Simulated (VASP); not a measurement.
# ThB2Os2 (P1) in VASP: single point with PBEsol

Aim: the single point of ThB2Os2 with PBEsol.

Everything below comes from runs of VASP 6.6.1. Logs are shortened: lines on timing, memory, paths and dates and some standing lists are left out, and cuts for length are marked.

### Step 1. The cell of the first run

The typed cell holds 10 atoms: a = 6.749 Å, b = 5.998 Å, c = 5.581 Å, α = 71.20°, β = 57.27°, γ = 51.52°.

### Step 2. Single point, PBEsol

Input file INCAR:

```
SYSTEM = ThB2Os2
ALGO     = Normal         ! electronic algorithm
EDIFF    = 1E-6           ! SCF threshold, eV
ENCUT    = 520            ! plane-wave cutoff, eV
GGA      = PS             ! functional
GGA_COMPAT= .FALSE.      
ISIF     = 2              ! what is computed and relaxed
ISMEAR   = 0              ! smearing method
LASPH    = .TRUE.         ! aspherical terms in the spheres
LCHARG   = .FALSE.        ! write CHGCAR
LMAXMIX  = 6              ! l up to which the mixer works
LREAL    = .FALSE.        ! projectors in reciprocal space
LWAVE    = .FALSE.        ! write WAVECAR
NBANDS   = 45             ! bands
NELM     = 200            ! most SCF steps
PREC     = Accurate       ! precision mode
SIGMA    = 0.05           ! smearing width, eV
```

Input file KPOINTS:

```
k-points
0
G
  3 3 3
  0 0 0
```

Input file POSCAR:

```
ThB2Os2
1.0
    0.0000000000      4.5128376873      5.0188125603
    3.2842241845      0.0000000000      5.0188125603
    3.2842241845      4.5128376873      0.0000000000
B Os Th
4 4 2
Direct
    0.3366728910      0.6665783640      0.2968400332
    0.6696939601      0.3119077517      0.6940317989
    0.5508823553      0.9365276466      0.5878098282
    0.9377524040      0.5972244271      0.9303841398
    0.6477254189      0.6311344554      0.3611260655
    0.3556488029      0.3696807360      0.6378841603
    0.6198455276      0.6038742121      0.8694825772
    0.8967934691      0.8991161991      0.6074219426
   -0.0038348472     -0.0070695250      0.0024663069
    0.2376604081      0.2533794485      0.2668569616
```

Potentials or basis: VASP PAW PBE potentials, release 64 (B, Os, Th).

Run with:

```sh
$ cat potpaw_PBE.64/B/POTCAR potpaw_PBE.64/Os/POTCAR potpaw_PBE.64/Th/POTCAR > POTCAR
$ mpirun -np 1 vasp_std > vasp.out
```

OUTCAR:

```text
SYSTEM = ThB2Os2
   EDIFF = 1E-6
   ENCUT = 520
   GGA = PS
   ISIF = 2
   ISMEAR = 0
   LASPH = .TRUE.
   LREAL = .FALSE.
   NELM = 200
   PREC = Accurate

 ion  position               nearest neighbor table
   1  0.337  0.667  0.297-   7 2.06   8 2.15   6 2.15   5 2.19   9 2.87
   2  0.670  0.312  0.694-   8 1.99   7 2.04   6 2.11   5 2.19   9 2.87
   3  0.551  0.937  0.588-   7 2.07   6 2.09   5 2.12   8 2.26  10 2.86
   4  0.938  0.597  0.930-   6 2.04   5 2.09   8 2.10   7 2.32   9 2.81  10 2.88
   5  0.648  0.631  0.361-   4 2.09   3 2.12   1 2.19   2 2.19   7 2.70   6 2.78   7 2.91  10 2.92
                            10 3.05   9 3.56   9 3.58
   6  0.356  0.370  0.638-   4 2.04   3 2.09   2 2.11   1 2.15   8 2.77   5 2.78   8 2.85  10 2.97
                            10 3.09   9 3.50   9 3.58
   7  0.620  0.604  0.869-   2 2.04   1 2.06   3 2.07   4 2.32   5 2.70   8 2.87   5 2.91   9 3.02
                             9 3.04  10 3.41
   8  0.897  0.899  0.607-   2 1.99   4 2.10   1 2.15   3 2.26   6 2.77   6 2.85   7 2.87   9 2.91
                             9 2.99  10 3.49  10 3.58
   9  0.996  0.993  0.002-   4 2.81   2 2.87   1 2.87   8 2.91   8 2.99   7 3.02   7 3.04   6 3.50
                             5 3.56   6 3.58   5 3.58  10 3.71  10 3.73  10 3.77
  10  0.238  0.253  0.267-   3 2.86   4 2.88   5 2.92   6 2.97   5 3.05   6 3.09   7 3.41   8 3.49
                             8 3.58   9 3.71   9 3.73   9 3.77

  LATTYP: Found a face centered orthorhombic cell.
 ALAT       =     6.5684483690
 B/A-ratio  =     1.3740955044
 C/A-ratio  =     1.5281577256

  Lattice vectors:

 A1 = (   0.0000000000,   4.5128376873,   5.0188125603)
 A2 = (   3.2842241845,   0.0000000000,   5.0188125603)
 A3 = (   3.2842241845,   4.5128376873,   0.0000000000)

Analysis of symmetry for initial positions (statically):
=====================================================================
 Subroutine PRICEL returns:
 Original cell was already a primitive cell.

 Routine SETGRP: Setting up the symmetry group for a
 face centered orthorhombic supercell.

 Subroutine GETGRP returns: Found  1 space group operations
 (whereof  1 operations were pure point group operations)
 out of a pool of  8 trial point group operations.

The static configuration has the point symmetry C_1 .

Analysis of symmetry for dynamics (positions and initial velocities):
=====================================================================
 Subroutine PRICEL returns:
 Original cell was already a primitive cell.

 Routine SETGRP: Setting up the symmetry group for a
 face centered orthorhombic supercell.

[... 120 lines left out ...]
   NELECT =      68.0000    total number of electrons
   NUPDOWN=      -1.0000    fix difference up-down
   EMIN   =  10.00;   EMAX   =-10.00  energy-range for DOS
   EFERMI =   0.00;   METHOD = LEGACY
   ISMEAR =     0;   SIGMA  =   0.05  broadening in eV -4-tet -1-fermi 0-gaus
   EFERMI_NEDOS =   21; number of points for ismear=-14 and -15
   IALGO  =     38    algorithm
   IMIX   =      4    mixing-type and parameters
     AMIX     =   0.40;   BMIX     =  1.00
     AMIX_MAG =   1.60;   BMIX_MAG =  1.00
  volume/ion in A,a.u.               =      14.88       100.39
  Fermi-wavevector in a.u.,A,eV,Ry     =   1.261072  2.383081 21.637389  1.590303
  Thomas-Fermi vector in A             =   2.394550
   LORBIT       =      0    0 simple, 1 ext, 2 COOP (PROOUT), +10 PAW based schemes
   GGA     = PS    functional components
   LHFCALC =     F    Hartree Fock is set to
   AEXX    =    0.0000 exact exchange contribution
   IVDW    =     0    specifies the selected vdW correction
   LEPSILON=     F    determine dielectric tensor
   LRPA    =     F    only Hartree local field effects (RPA)
 non-spin polarized calculation
 Gauss-broadening in eV      SIGMA  =   0.05
  energy-cutoff  :      520.00
  volume of cell :      148.77
 maximum number of plane-waves:      4027
 NGX is ok and might be reduce to    50
   NGX = 25   NGY = 23   NGZ = 21

 number of electron      68.0000000 magnetization

 Free energy of the ion-electron system (eV)
  ---------------------------------------------------
  ext. energy  EPLUGINS =         0.00000000
  ---------------------------------------------------
  free energy    TOTEN  =       -97.57340227 eV

  energy without entropy =      -97.56734571  energy(sigma->0) =      -97.57037399

 E-fermi :   7.7455     XC(G=0): -12.3309

 val. band max:        7.7305939123   @ k =   0.3333   0.3333   0.0000
 cond. band min:       7.7510871979   @ k =   0.3333   0.0000   0.3333
 fundamental gap:      0.0204932856
 Fermi energy:         7.7454617336

 k-point     1 :       0.0000    0.0000    0.0000
  band No.  band energies     occupation
      1     -31.5026      2.00000
      2     -31.4139      2.00000
      3      -9.9670      2.00000
      4      -9.8579      2.00000
      5      -9.6454      2.00000
      6      -9.4752      2.00000
[... 661 lines left out ...]
     44      10.3815      0.00000
     45      10.5506      0.00000

------------------------ aborting loop because EDIFF is reached ----------------------------------------

  FORCE on cell =-STRESS in cart. coord.  units (eV):
  Direction    XX          YY          ZZ          XY          YZ          ZX
  --------------------------------------------------------------------------------------
  -------------------------------------------------------------------------------------
  Total        3.6546341      2.4178822      1.0731632      1.5231276     -1.8279917      1.3159141
  in kB       39.3587239     26.0394761     11.5574726     16.4033821    -19.6866270     14.1717875
  external PRESSURE =      25.6518909 kB  Pullay stress =       0.0000000 kB

 VOLUME and BASIS-vectors are now :
 -----------------------------------------------------------------------------
  energy-cutoff  :      520.00
  volume of cell :      148.77
      direct lattice vectors                 reciprocal lattice vectors
     0.000000000  4.512837687  5.018812560    -0.152242957  0.110795033  0.099625159
     3.284224185  0.000000000  5.018812560     0.152242957 -0.110795033  0.099625159
     3.284224185  4.512837687  0.000000000     0.152242957  0.110795033 -0.099625159

 POSITION                                       TOTAL-FORCE (eV/Angst)
 -----------------------------------------------------------------------------------
      3.16408      2.85894      5.03513         0.674936      0.113939     -0.274690
      3.30373      6.15427      4.92648         0.731673     -0.001101      1.171743
      5.00627      5.13873      7.46503        -0.402992     -0.352591      0.707614
      5.01701      8.43060      7.70376         0.180751     -0.119587     -1.588817
      3.25881      4.55278      6.41836        -0.004107     -1.427291     -0.089912
      3.30907      4.48365      3.64029        -0.837423      0.508578      0.368883
      4.83883      6.72110      6.14162         1.454115      1.798889      1.080982
      4.94781      6.78828      9.01333        -1.576059     -0.745819     -1.746002
      3.26911      4.50666      9.98290         0.455565      0.249910      0.481515
      1.70857      2.27680      2.46444        -0.676459     -0.024926     -0.111317
 -----------------------------------------------------------------------------------
    total drift:                               -0.000391     -0.000008      0.000039

  FREE ENERGIE OF THE ION-ELECTRON SYSTEM (eV)
  ---------------------------------------------------
  free  energy   TOTEN  =       -97.5734022711 eV

  energy  without entropy=      -97.5673457138  energy(sigma->0) =      -97.57037399
```

OSZICAR:

```text
N       E                     dE             d eps       ncg     rms          rms(c)
DAV:   1     0.623836286023E+03    0.62384E+03   -0.29648E+04  1260   0.146E+03
DAV:   2     0.283817156169E+02   -0.59545E+03   -0.56758E+03  1308   0.410E+02
DAV:   3    -0.985793288477E+02   -0.12696E+03   -0.12334E+03  1939   0.152E+02
DAV:   4    -0.107441023719E+03   -0.88617E+01   -0.87682E+01  2048   0.451E+01
DAV:   5    -0.107722754870E+03   -0.28173E+00   -0.28109E+00  2000   0.676E+00    0.658E+01
DAV:   6    -0.983474665507E+02    0.93753E+01   -0.41356E+01  1813   0.255E+01    0.309E+01
DAV:   7    -0.979430365874E+02    0.40443E+00   -0.10697E+01  2096   0.143E+01    0.271E+01
DAV:   8    -0.975956117129E+02    0.34742E+00   -0.26559E+00  1864   0.711E+00    0.152E+01
DAV:   9    -0.976489237175E+02   -0.53312E-01   -0.71166E-01  1952   0.470E+00    0.575E+00
DAV:  10    -0.975804475911E+02    0.68476E-01   -0.49599E-01  2440   0.435E+00    0.113E+00
DAV:  11    -0.975733600165E+02    0.70876E-02   -0.37440E-02  1872   0.124E+00    0.102E+00
DAV:  12    -0.975735222771E+02   -0.16226E-03   -0.57197E-03  2096   0.343E-01    0.360E-01
DAV:  13    -0.975734202393E+02    0.10204E-03   -0.75172E-04  1920   0.172E-01    0.914E-02
DAV:  14    -0.975734086184E+02    0.11621E-04   -0.14766E-04  1992   0.644E-02    0.533E-02
DAV:  15    -0.975734041957E+02    0.44227E-05   -0.47279E-05  1960   0.429E-02    0.216E-02
DAV:  16    -0.975734024834E+02    0.17123E-05   -0.70198E-06  1584   0.182E-02    0.125E-02
DAV:  17    -0.975734022711E+02    0.21234E-06   -0.77962E-07   872   0.544E-03
   1 F= -.97573402E+02 E0= -.97570374E+02  d E =-.605656E-02
```

stdout:

```text
POSCAR found type information on POSCAR B OsTh
 POSCAR found :  3 types and      10 ions
 scaLAPACK will be used
 -----------------------------------------------------------------------------
|                                                                             |
|                                                                             |
|     You enforced a specific xc type in the INCAR file but a different       |
|     I HOPE YOU KNOW WHAT YOU ARE DOING!                                     |
|                                                                             |
 -----------------------------------------------------------------------------

 LDA part: xc-table for (Slater+PW92), standard interpolation
 POSCAR, INCAR and KPOINTS ok, starting setup
 FFT: planning ... GRIDC
 FFT: planning ... GRID_SOFT
 FFT: planning ... GRID
 WAVECAR not read
 entering main loop
```

Run time: 2 min. Hardware: 1 thread of AMD EPYC 9R45 (Zen 5), shared host; peak memory 0.32 GiB.

What came out:

```
Free energy            : -97.5734 eV
Pressure               : 2.6 GPa
Largest force          : 2.553 eV/Å
Band gap on the k mesh : zero (band 34 reaches 7.75 eV, above the bottom of band 35 at 7.73 eV)
```

Forces on the atoms (eV/Å):
```
B    0.675  0.114 -0.275
B    0.732 -0.001  1.172
B   -0.403 -0.353  0.708
B    0.181 -0.120 -1.589
Os  -0.004 -1.427 -0.090
Os  -0.837  0.509  0.369
Os   1.454  1.799  1.081
Os  -1.576 -0.746 -1.746
Th   0.456  0.250  0.482
Th  -0.676 -0.025 -0.111
```

Caveat: the k points lie up to 0.45 Å⁻¹ apart; the PAW data sets were made with another functional, which shifts forces and pressure a little; spin-orbit coupling is left out, which moves the levels of the heavy elements.
